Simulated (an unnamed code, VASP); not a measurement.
# Cross-check of HfO2 between VASP and the unnamed code

Aim: how closely do two programs agree when they are given the same cell, functional and k mesh? The cell is taken from a series of runs on this material, whose earlier steps may have relaxed, scaled, displaced or heated it; both programs get it as it stands.

Main program and level: unnamed code; plane waves, with VASP 6.6.1 beside it; PBEsol.

### 1. Starting point

It takes space group Fm-3m (No. 225, cubic). The conventional cell has a = 5.044 Å, b = 5.044 Å, c = 5.044 Å, α = 90.00°, β = 90.00°, γ = 90.00°. Nearest to Hf lie 8 O at 2.18 Å. Nearest to O lie 4 Hf at 2.18 Å. Farther neighbours and most contacts between anions are not listed.

### 2. The unnamed code: single point, PBEsol, pair 1

The unnamed code runs on its default PAW (the set named soft_2) files.

With cell and atoms fixed, the geometry can't cause a difference; cores, projectors, grids and the points listed under the comparison can.

Input file input.yaml:

```yaml
crystal:
  lattice:
    - [0.0, -2.5218796294, -2.5218796294]
    - [0.0, 2.5218796294, -2.5218796294]
    - [5.0437592588, 0.0, 0.0]
  atoms:
    - { symbol: Hf, position: [0.5, 0.5, 0.5] }
    - { symbol: Hf, position: [0.0, 0.0, 0.0] }
    - { symbol: O, position: [0.0, 0.5, 0.75] }
    - { symbol: O, position: [0.5, 0.0, 0.25] }
    - { symbol: O, position: [0.0, 0.5, 0.25] }
    - { symbol: O, position: [0.5, 0.0, 0.75] }
kpoints:
  mp_grid: { grid: [6, 6, 4] }
hamiltonian:
  xc: pbesol
scf:
  occupations: { method: gaussian, width: 0.02 }
output:
  forces: true
  stress: true
  eigenvalues: true
```

Command:

```
> dft run input.yaml --threads 4 --pin off --max-ram 7168MiB --backend cpu --events-out ev --progress --plain --runs-dir out
```

Numbers of over 12 decimals in the logs are rounded to 6 here.

The program printed:

```text
Engine: dft, aarch64-unknown-linux-gnu
Pseudopotentials: kind: paw
Pseudopotential: Hf, paw, valence charge 26, recommended cutoff 420 eV (normal), Hf.paw
Pseudopotential: O, paw, valence charge 6, recommended cutoff 420 eV (normal), O.paw
Functional definition: PBEsol
  exchange = pbesol_x
  correlation = pbesol_c
Crystal: 6 atoms, lattice volume = 64.155 Å³
Basis set: ecut = 420 eV, 1245 PW (Γ), exchange–correlation on 48×48×72 points (8 copies of the dense FFT grid, shifted against one another)
Bands: 46, of which v1, the nominal top of the filled ones, is band 38 counted from 1 (37 counted from 0)
Symmetry: 32 space group operations
Space group: Fm-3m (ITA 225), of the structure as read, at distance tolerance 4.0e-5 Å
k-points: 30 of 144
Non-local potential: Hf, projectors of the file, l = 0: 3, l = 1: 2, l = 2: 2, l = 3: 3
Non-local potential: O, projectors of the file, l = 0: 2, l = 1: 2, l = 2: 1
PAW form: soft (Blöchl's): semilocal exchange-correlation on the pseudo side does not see the compensation charge
PAW frozen core: Hf, regenerated for the run's functional, and the local potential with it (the file was generated under x = pbe(κ = 0.804, μ = 0.219515), c = pbe(β = 0.066725))
PAW frozen core: O, regenerated for the run's functional, and the local potential with it (the file was generated under x = pbe(κ = 0.804, μ = 0.219515), c = pbe(β = 0.066725))
PAW one-centre angular grid: Hf, 590 points (default); XC on 64 Gauss nodes
PAW one-centre angular grid: O, 110 points (default); XC on 64 Gauss nodes
Initial density: superposition of atomic densities (neutral atoms: chi_scale 0, normalization atom), corrected by the library's trained network
Initial wavefunctions: pseudopotential atomic-orbital guess
Functional: x = pbesol(κ = 0.804, μ = 0.123457), c = pbesol(β = 0.046)
SCF iter   1: F=—  HF=-33450.184204 eV  |F-HF|=—  |Δ(HF+E_count)|=         —  Δρ=1.71e-2  dr2=1.47e-1  ethr=1.77e-3  ⟨swp⟩=6.0  Hψ=4340  notcnv=0
preconditioner: auto → Resta (q_TF=auto, 2.806 Å⁻¹)  ε∞=5.7  [insulator: Δε(μ)=3.492 eV  Ē_g=18.172 eV  σ=0.020 eV  W_gap=1.00  n_scr=28 (ndim 8)  ℏωp=39.3 eV  f_vac=0.062  D(μ)=0.00/eV (n_scr^D=0)  ε∞_Penn≈5.7]
SCF iter   2: F=—  HF=-33450.146165 eV  |F-HF|=—  |Δ(HF+E_count)|=   3.80e-2  Δρ=2.50e-3  dr2=1.47e-3  ethr=1.93e-4  ⟨swp⟩=2.0  Hψ=2525  notcnv=0  defer=114
SCF iter   3: F=—  HF=-33450.146406 eV  |F-HF|=—  |Δ(HF+E_count)|=   2.41e-4  Δρ=1.36e-3  dr2=4.96e-4  ethr=1.93e-6  ⟨swp⟩=2.3  Hψ=2295  notcnv=0  defer=54
automatic band count: iteration 3 solves 44 bands in place of 46: the levels show a gap, and the empty bands left out lie too high to hold charge; the band table lists the bands solved (type scf.n_extra_bands for more)
SCF iter   4: F=—  HF=-33450.146669 eV  |F-HF|=—  |Δ(HF+E_count)|=   2.64e-4  Δρ=6.99e-4  dr2=1.82e-4  ethr=6.52e-7  ⟨swp⟩=2.0  Hψ=2053  notcnv=0  defer=54
SCF iter   5: F=—  HF=-33450.146566 eV  |F-HF|=—  |Δ(HF+E_count)|=   1.03e-4  Δρ=1.72e-4  dr2=1.33e-5  ethr=2.39e-7  ⟨swp⟩=2.1  Hψ=2170  notcnv=0  defer=54
SCF iter   6: F=—  HF=-33450.146338 eV  |F-HF|=—  |Δ(HF+E_count)|=   2.28e-4  Δρ=2.64e-5  dr2=4.50e-7  ethr=1.76e-8  ⟨swp⟩=2.0  Hψ=2229  notcnv=0  defer=54
SCF iter   7: F=-33450.146338 eV  HF=-33450.146338 eV  |F-HF|=1.12e-8  |Δ(HF+E_count)|=   2.15e-7  Δρ=4.84e-6  dr2=2.28e-8  ethr=1.32e-10  ⟨swp⟩=8.8  Hψ=6129  notcnv=0
SCF 1 converged in 7 iterations: F = -33450.146338 eV  dr2 = 2.28e-8
  greatest PAW one-centre occupation: 0.999 electrons in one spin orbital (limit 2), on the Hf atom at site 1 (counted from 0), in its partial waves of l = 3
SCF converged after 7 iterations
Free energy (F): -33450.146338 eV
Harris-Foulkes:  -33450.146338 eV  (|F-HF|=1.12e-8)
Internal energy: -33450.146338 eV  (E = F + TS)
E sigma→0 (E₀):  -33450.146338 eV
Fermi energy:    18.071622 eV
--- Per-component energies (eV) ---
  E_band       = 123.403447
  E_kinetic    = 1543.730834
  E_local      = -11388.519743  (includes V_loc(G=0)·N_el)
  E_nonlocal   = -2281.684239
  E_hartree    = 5226.798624
  E_xc         = -887.485992
  E_vxc        = -907.097240  (∫ρ·V_xc dr)
  E_paw        = -14222.040519  (= ΣΔE_a)
  E_vpaw       = 2703.359967  (= ΣTr[D̂ρ^β])
  E_aug_tail   = 0.009931  (compensation charges beyond the density's cutoff)
  E_ewald      = -11443.598569
  E_core_change = 2.643335  (= ΣΔE_core)
  E_smearing   = -0.000000  (= −TS)
  E_closure    = -0.000000  (closes the sum)
  Σ components = -33450.146338   (vs F -33450.146338, Δ=0.00e0)
--- Forces (eV/Å), atoms counted from 1 ---
  atom   1  Hf     0.00000000    -0.00000000    -0.00000000
  atom   2  Hf     0.00000000    -0.00000000     0.00000000
  atom   3  O     -0.00000000    -0.00000000     0.00000000
  atom   4  O     -0.00000000    -0.00000000     0.00000000
  atom   5  O     -0.00000000    -0.00000000     0.00000000
  atom   6  O      0.00000000    -0.00000000     0.00000000
  max |Σ_I F_I| component: 1.04e-17 eV/Å
--- Stress (GPa, compression-positive) ---
        0.005553       0.000000       0.000000
        0.000000       0.006388       0.000000
        0.000000      -0.000000       0.006388
  P = ⅓ Tr σ = 0.0061 GPa (0.061 kbar)
--- Band table (eV; the first three rows and the last of 30) ---
  k-point 0: bands = [... 34 lower, 15.5941, 15.5941, 15.5941, 16.2276, 19.9157, 20.0338, 20.0338, 21.7329, ... 2 higher]
  k-point 1: bands = [... 34 lower, 15.0287, 15.1245, 15.6146, 15.6146, 20.2115, 20.2396, 20.4875, 21.4277, ... 2 higher]
  k-point 2: bands = [... 34 lower, 15.5047, 15.5047, 15.5047, 15.5047, 20.6805, 20.6805, 20.7861, 20.7861, ... 2 higher]
  k-point 29: bands = [... 34 lower, 14.7387, 14.7387, 16.0129, 16.0129, 20.9982, 20.9982, 21.3642, 21.3642, ... 2 higher]
```

Run time: 2 s. Hardware: 4 threads of Arm Neoverse V1, shared host.

The run ends at a pressure of 0.01 GPa.

### 3. VASP: single point, PBEsol, pair 1

The same cell, functional, mesh and smearing now go to VASP, with its own data sets.

Lines of VASP's logs that name or quote its potential files are left out.

Input file INCAR:

```
SYSTEM = HfO2
PREC = Accurate
ENCUT = 600
EDIFF = 1E-06
NELM = 120
ISMEAR = 0
SIGMA = 0.02
LREAL = .FALSE.
ALGO = Normal
GGA = PS
NBANDS = 28
LASPH = .TRUE.
LORBIT = 11
LWAVE = .FALSE.
LCHARG = .FALSE.
ISIF = 2
GGA_COMPAT = .FALSE.
EFERMI = MIDGAP
KPAR = 2
```

Input file POSCAR:

```
HfO2
1.0
    0.0000000000     -2.5218796294     -2.5218796294
    0.0000000000      2.5218796294     -2.5218796294
    5.0437592588      0.0000000000      0.0000000000
Hf O
2 4
Direct
    0.5000000000      0.5000000000      0.5000000000
    0.0000000000      0.0000000000      0.0000000000
    0.0000000000      0.5000000000      0.7500000000
    0.5000000000      0.0000000000      0.2500000000
    0.0000000000      0.5000000000      0.2500000000
    0.5000000000      0.0000000000      0.7500000000
```

Input file KPOINTS:

```
Automatic mesh
0
Gamma
6 6 4
0 0 0
```

The projector-augmented-wave data sets are Hf_pv and O (PBE family, release 64).

Command:

```
> mpirun -np 2 vasp_std
```

The program printed:

```text
[banner, memory and clock lines left out]
running    2 mpi-ranks, on    1 nodes
 distrk:  each k-point on    1 cores,    2 groups
 distr:  one band on    1 cores,    1 groups

 POSCAR found type information on POSCAR HfO
 POSCAR found :  2 types and       6 ions
|                                                                             |
|               ----> ADVICE to this user running VASP <----                  |
|                                                                             |
|     You enforced a specific xc type in the INCAR file but a different       |
|     [... a line on the potential file left out ...]
|     I HOPE YOU KNOW WHAT YOU ARE DOING!                                     |
|                                                                             |

 LDA part: xc-table for (Slater+PW92), standard interpolation
 POSCAR, INCAR and KPOINTS ok, starting setup
 FFT: planning ... GRIDC
 FFT: planning ... GRID_SOFT
 FFT: planning ... GRID
 WAVECAR not read
 entering main loop
       N       E                     dE             d eps       ncg     rms          rms(c)
DAV:   1     0.276716043820E+03    0.27672E+03   -0.27783E+04  1680   0.176E+03
DAV:   2    -0.587031596025E+02   -0.33542E+03   -0.32680E+03  2184   0.408E+02
DAV:   3    -0.735809842691E+02   -0.14878E+02   -0.14825E+02  1992   0.780E+01
DAV:   4    -0.737329680021E+02   -0.15198E+00   -0.15189E+00  2180   0.864E+00
DAV:   5    -0.737341207657E+02   -0.11528E-02   -0.11527E-02  2076   0.723E-01    0.718E+01
DAV:   6    -0.635725333894E+02    0.10162E+02   -0.53029E+01  1888   0.393E+01    0.617E+01
DAV:   7    -0.633351296684E+02    0.23740E+00   -0.22419E+00  1972   0.103E+01    0.375E+01
DAV:   8    -0.632958350479E+02    0.39295E-01   -0.29154E-01  2008   0.428E+00    0.743E+00
DAV:   9    -0.632749890758E+02    0.20846E-01   -0.78721E-02  1884   0.196E+00    0.283E+00
DAV:  10    -0.632740575288E+02    0.93155E-03   -0.76757E-03  2088   0.559E-01    0.159E-01
DAV:  11    -0.632740820690E+02   -0.24540E-04   -0.49759E-04  2020   0.146E-01    0.168E-01
DAV:  12    -0.632740936671E+02   -0.11598E-04   -0.30765E-05  2112   0.339E-02    0.114E-01
DAV:  13    -0.632740944847E+02   -0.81756E-06   -0.16364E-06  1488   0.799E-03
   1 F= -.63274094E+02 E0= -.63274094E+02  d E =0.000000E+00
```

Hardware: 2 MPI ranks of Intel Xeon 6975P-C (Granite Rapids), shared host.

Parts of OUTCAR (step 3):

```text
ion  position               nearest neighbor table
   1  0.500  0.500  0.500-   3 2.18   4 2.18   5 2.18   6 2.18   4 2.18   6 2.18   3 2.18   5 2.18
                             2 3.57   2 3.57   2 3.57   2 3.57   2 3.57   2 3.57   2 3.57   2 3.57
   2  0.000  0.000  0.000-   3 2.18   4 2.18   5 2.18   6 2.18   3 2.18   5 2.18   4 2.18   6 2.18
                             1 3.57   1 3.57   1 3.57   1 3.57   1 3.57   1 3.57   1 3.57   1 3.57
   3  0.000  0.500  0.750-   1 2.18   2 2.18   2 2.18   1 2.18
   4  0.500  0.000  0.250-   1 2.18   2 2.18   1 2.18   2 2.18
   5  0.000  0.500  0.250-   1 2.18   2 2.18   2 2.18   1 2.18
   6  0.500  0.000  0.750-   1 2.18   2 2.18   1 2.18   2 2.18

  LATTYP: Found a simple tetragonal cell.
 ALAT       =     3.5664763746
 C/A-ratio  =     1.4142135624

 Subroutine GETGRP returns: Found 16 space group operations
 (whereof 16 operations were pure point group operations)

The static configuration has the point symmetry D_4h.

 Found     30 irreducible k-points:

   k-points           NKPTS =     30   k-points in BZ     NKDIM =     30   number of bands    NBANDS=     28

   dimension x,y,z NGX =    28 NGY =   28 NGZ =   40
   dimension x,y,z NGXF=    56 NGYF=   56 NGZF=   80

   ENCUT  =  600.0 eV  44.10 Ry    6.64 a.u.   7.12  7.12 10.07*2*pi/ulx,y,z

   NELECT =      44.0000    total number of electrons

 k-points in reciprocal lattice and weights: Automatic mesh
   0.00000000  0.00000000  0.00000000       0.007
   0.16666667  0.00000000  0.00000000       0.028
   0.33333333  0.00000000  0.00000000       0.028
   0.50000000  0.00000000  0.00000000       0.014
   0.16666667  0.16666667  0.00000000       0.028
   0.33333333  0.16666667  0.00000000       0.056
   0.50000000  0.16666667  0.00000000       0.028
   0.33333333  0.33333333  0.00000000       0.028
   0.50000000  0.33333333  0.00000000       0.028
[...]
0.50000000  0.33333333  0.50000000       0.028
   0.50000000  0.50000000  0.50000000       0.007

 average (electrostatic) potential at core
       1 -36.9035       2 -36.9035       3 -69.4683       4 -69.4683       5 -69.4683
       6 -69.4683

 E-fermi :   6.1200

 k-point     1 :       0.0000    0.0000    0.0000
  band No.  band energies     occupation
    ...
     18       2.6914      2.00000
     19       3.6400      2.00000
     20       3.6400      2.00000
     21       3.6400      2.00000
     22       4.2641      2.00000
     23       7.9760      0.00000
     24       8.0800      0.00000
     25       8.0800      0.00000
     26       9.7770      0.00000
     27      10.0353      0.00000
    ...

 k-point     2 :       0.1667    0.0000    0.0000
  band No.  band energies     occupation
    ...
     18       2.8080      2.00000
     19       2.9265      2.00000
     20       3.1072      2.00000
     21       3.6725      2.00000
     22       4.1311      2.00000
     23       8.3154      0.00000
     24       8.3314      0.00000
     25       8.5279      0.00000
     26       9.7390      0.00000
     27      10.7497      0.00000
    ...

 k-point     3 :       0.3333    0.0000    0.0000
  band No.  band energies     occupation
    ...
     18       1.6507      2.00000
     19       2.1519      2.00000
     20       3.0087      2.00000
     21       3.6011      2.00000
     22       3.6862      2.00000
     23       8.5846      0.00000
     24       8.5939      0.00000
     25       9.1853      0.00000
     26       9.6610      0.00000
     27      11.4370      0.00000
    ...

  Total       -1.5671142     -1.5700665     -1.5700665     -0.0000000      0.0000000     -0.0000000
  in kB      -39.1361570    -39.2098860    -39.2098860     -0.0000000      0.0000000     -0.0000000
  external PRESSURE =     -39.1853097 kB  Pullay stress =       0.0000000 kB

  energy-cutoff  :      600.00
  volume of cell :       64.16
      direct lattice vectors                 reciprocal lattice vectors
     0.000000000 -2.521879629 -2.521879629     0.000000000 -0.198264816 -0.198264816
     0.000000000  2.521879629 -2.521879629     0.000000000  0.198264816 -0.198264816
     5.043759259  0.000000000  0.000000000     0.198264816  0.000000000  0.000000000

 POSITION                                       TOTAL-FORCE (eV/Angst)
 -----------------------------------------------------------------------------------
      2.52188      0.00000     -2.52188         0.000000     -0.000000      0.000000
      0.00000      0.00000      0.00000         0.000000     -0.000000      0.000000
      3.78282      1.26094     -1.26094         0.000000      0.000000      0.000000
      1.26094     -1.26094     -1.26094        -0.000000     -0.000000     -0.000000
      1.26094      1.26094     -1.26094        -0.000000     -0.000000     -0.000000
      3.78282     -1.26094     -1.26094         0.000000      0.000000      0.000000
 -----------------------------------------------------------------------------------
    total drift:                                0.000000      0.000000     -0.000000

  FREE ENERGIE OF THE ION-ELECTRON SYSTEM (eV)
  ---------------------------------------------------
  free  energy   TOTEN  =       -63.2740944847 eV

  energy  without entropy=      -63.2740944847  energy(sigma->0) =      -63.27409448

 total charge
# of ion       s       p       d       tot
------------------------------------------
    1        0.299   6.602   1.404   8.306
    2        0.299   6.602   1.404   8.306
    3        1.553   3.543   0.000   5.096
    4        1.553   3.543   0.000   5.096
    5        1.553   3.543   0.000   5.096
    6        1.553   3.543   0.000   5.096
--------------------------------------------------
tot          6.811  27.374   2.809  36.994

[... 3 further parts left out ...]
```

The run ends at a pressure of -3.92 GPa.

### 4. Differences

Known differences besides the potentials themselves: the data sets hold 76 valence electrons in the unnamed code (on its default PAW (the set named soft_2) files) and 44 in VASP; the cutoff is 420 eV in the unnamed code and 600 eV in VASP; the unnamed code makes its cores anew for this functional, VASP keeps those of its PBE data sets. Total energies have different zeros and are not compared.

The two programs side by side:

| quantity | unnamed code | VASP | difference |
| --- | --- | --- | --- |
| pressure (GPa) | 0.01 | -3.92 | +3.92 |
| gap on the k mesh (eV) | 3.688 | 3.712 | -0.024 |

A gap on the mesh is an upper bound, since the band edges may lie between its points; neither run holds spin-orbit coupling, which can move the band edges of a compound of Hf. VASP's last cycles still show a density residual of 1e-02, so its state may not be settled.

### 5. Other set-ups

Further runs change the set-up of one program: the unnamed code's method, potentials or start, or VASP's data sets, cutoff or form of LDA. The table gives the unnamed code less VASP for each quantity, since a change that brings one quantity closer may part another.

| run | pressure (GPa) | gap on the k mesh (eV) |
| --- | --- | --- |
| as above | 3.9 | -0.024 |
| VASP with the data sets Hf_sv and O | 2.8 | -0.037 |

### 6. VASP: single point, PBEsol, pair 2

A single point takes one fixed geometry, so differences don't come from the geometry; what else differs is listed under the comparison.

INCAR is that of step 3.

Input file POSCAR:

```
HfO2
1.0
    0.0000000000     -2.5218796294     -2.5218796294
    0.0000000000      2.5218796294     -2.5218796294
    5.0437592588      0.0000000000      0.0000000000
Hf O
2 4
Direct
    0.5000000000      0.5000000000      0.5000000000
    0.0000000000      0.0000000000      0.0000000000
    0.0000000000      0.5000000000      0.7579305926
    0.5000000000      0.0000000000      0.2420694074
    0.0000000000      0.5000000000      0.2579305926
    0.5000000000      0.0000000000      0.7420694074
```

KPOINTS is that of step 3.

Command:

```
> mpirun -np 2 vasp_std
```

The program printed:

```text
[banner, memory and clock lines left out]
running    2 mpi-ranks, on    1 nodes
[...]
[... a notice as in an earlier step ...]

 LDA part: xc-table for (Slater+PW92), standard interpolation
 POSCAR, INCAR and KPOINTS ok, starting setup
[...]
entering main loop
       N       E                     dE             d eps       ncg     rms          rms(c)
DAV:   1     0.276570920582E+03    0.27657E+03   -0.27785E+04  1680   0.176E+03
DAV:   2    -0.583253889913E+02   -0.33490E+03   -0.32618E+03  2148   0.408E+02
DAV:   3    -0.735679350121E+02   -0.15243E+02   -0.15185E+02  1996   0.784E+01
DAV:   4    -0.737272253421E+02   -0.15929E+00   -0.15918E+00  2164   0.871E+00
[...]
DAV:  11    -0.632834059542E+02   -0.21485E-04   -0.50207E-04  1976   0.148E-01    0.170E-01
DAV:  12    -0.632834175043E+02   -0.11550E-04   -0.30986E-05  2128   0.343E-02    0.122E-01
DAV:  13    -0.632834183040E+02   -0.79971E-06   -0.20781E-06  1584   0.850E-03
   1 F= -.63283418E+02 E0= -.63283418E+02  d E =0.000000E+00
```

From OUTCAR (step 6):

```text
  Total       -1.4164584     -1.5567209     -1.5567209      0.0000000      0.0000000      0.0000000
  in kB      -35.3737705    -38.8766012    -38.8766012      0.0000000      0.0000000      0.0000000
  external PRESSURE =     -37.7089910 kB  Pullay stress =       0.0000000 kB

 POSITION                                       TOTAL-FORCE (eV/Angst)
 -----------------------------------------------------------------------------------
      2.52188      0.00000     -2.52188         0.000000      0.000000     -0.000000
      0.00000      0.00000      0.00000         0.000000     -0.000000      0.000000
      3.82282      1.26094     -1.26094         0.113896      0.000000     -0.000000
      1.22094     -1.26094     -1.26094        -0.113896     -0.000000      0.000000
      1.30094      1.26094     -1.26094         0.113896     -0.000000      0.000000
      3.74282     -1.26094     -1.26094        -0.113896     -0.000000      0.000000
 -----------------------------------------------------------------------------------
    total drift:                               -0.000000      0.000000     -0.000000

  FREE ENERGIE OF THE ION-ELECTRON SYSTEM (eV)
  ---------------------------------------------------
  free  energy   TOTEN  =       -63.2834183040 eV

  energy  without entropy=      -63.2834183040  energy(sigma->0) =      -63.28341830

[... 2 parts as in an earlier step ...]

[... 1 further part left out ...]
[key lines of the parts left out:]
E-fermi :   6.1012
```

The run ends at a pressure of -3.77 GPa, with forces up to 0.11 eV/Å.

(Continued in part 2 of 2.)

[Lines on the potential files, build, host, timing and source positions are cut from VASP's logs without a mark.]

[Logs are printed without paths, hosts, clocks, repeated set-up lines and the standing remarks that a program may print on its own settings, such as how far it seeks lower states.]

[Hosts, paths, dates, database ids (printed as entryN), source tags and the programs' standing remarks are cut or masked in the printed files.]

[VASP runs that did not converge can be left out without a line of their own.]
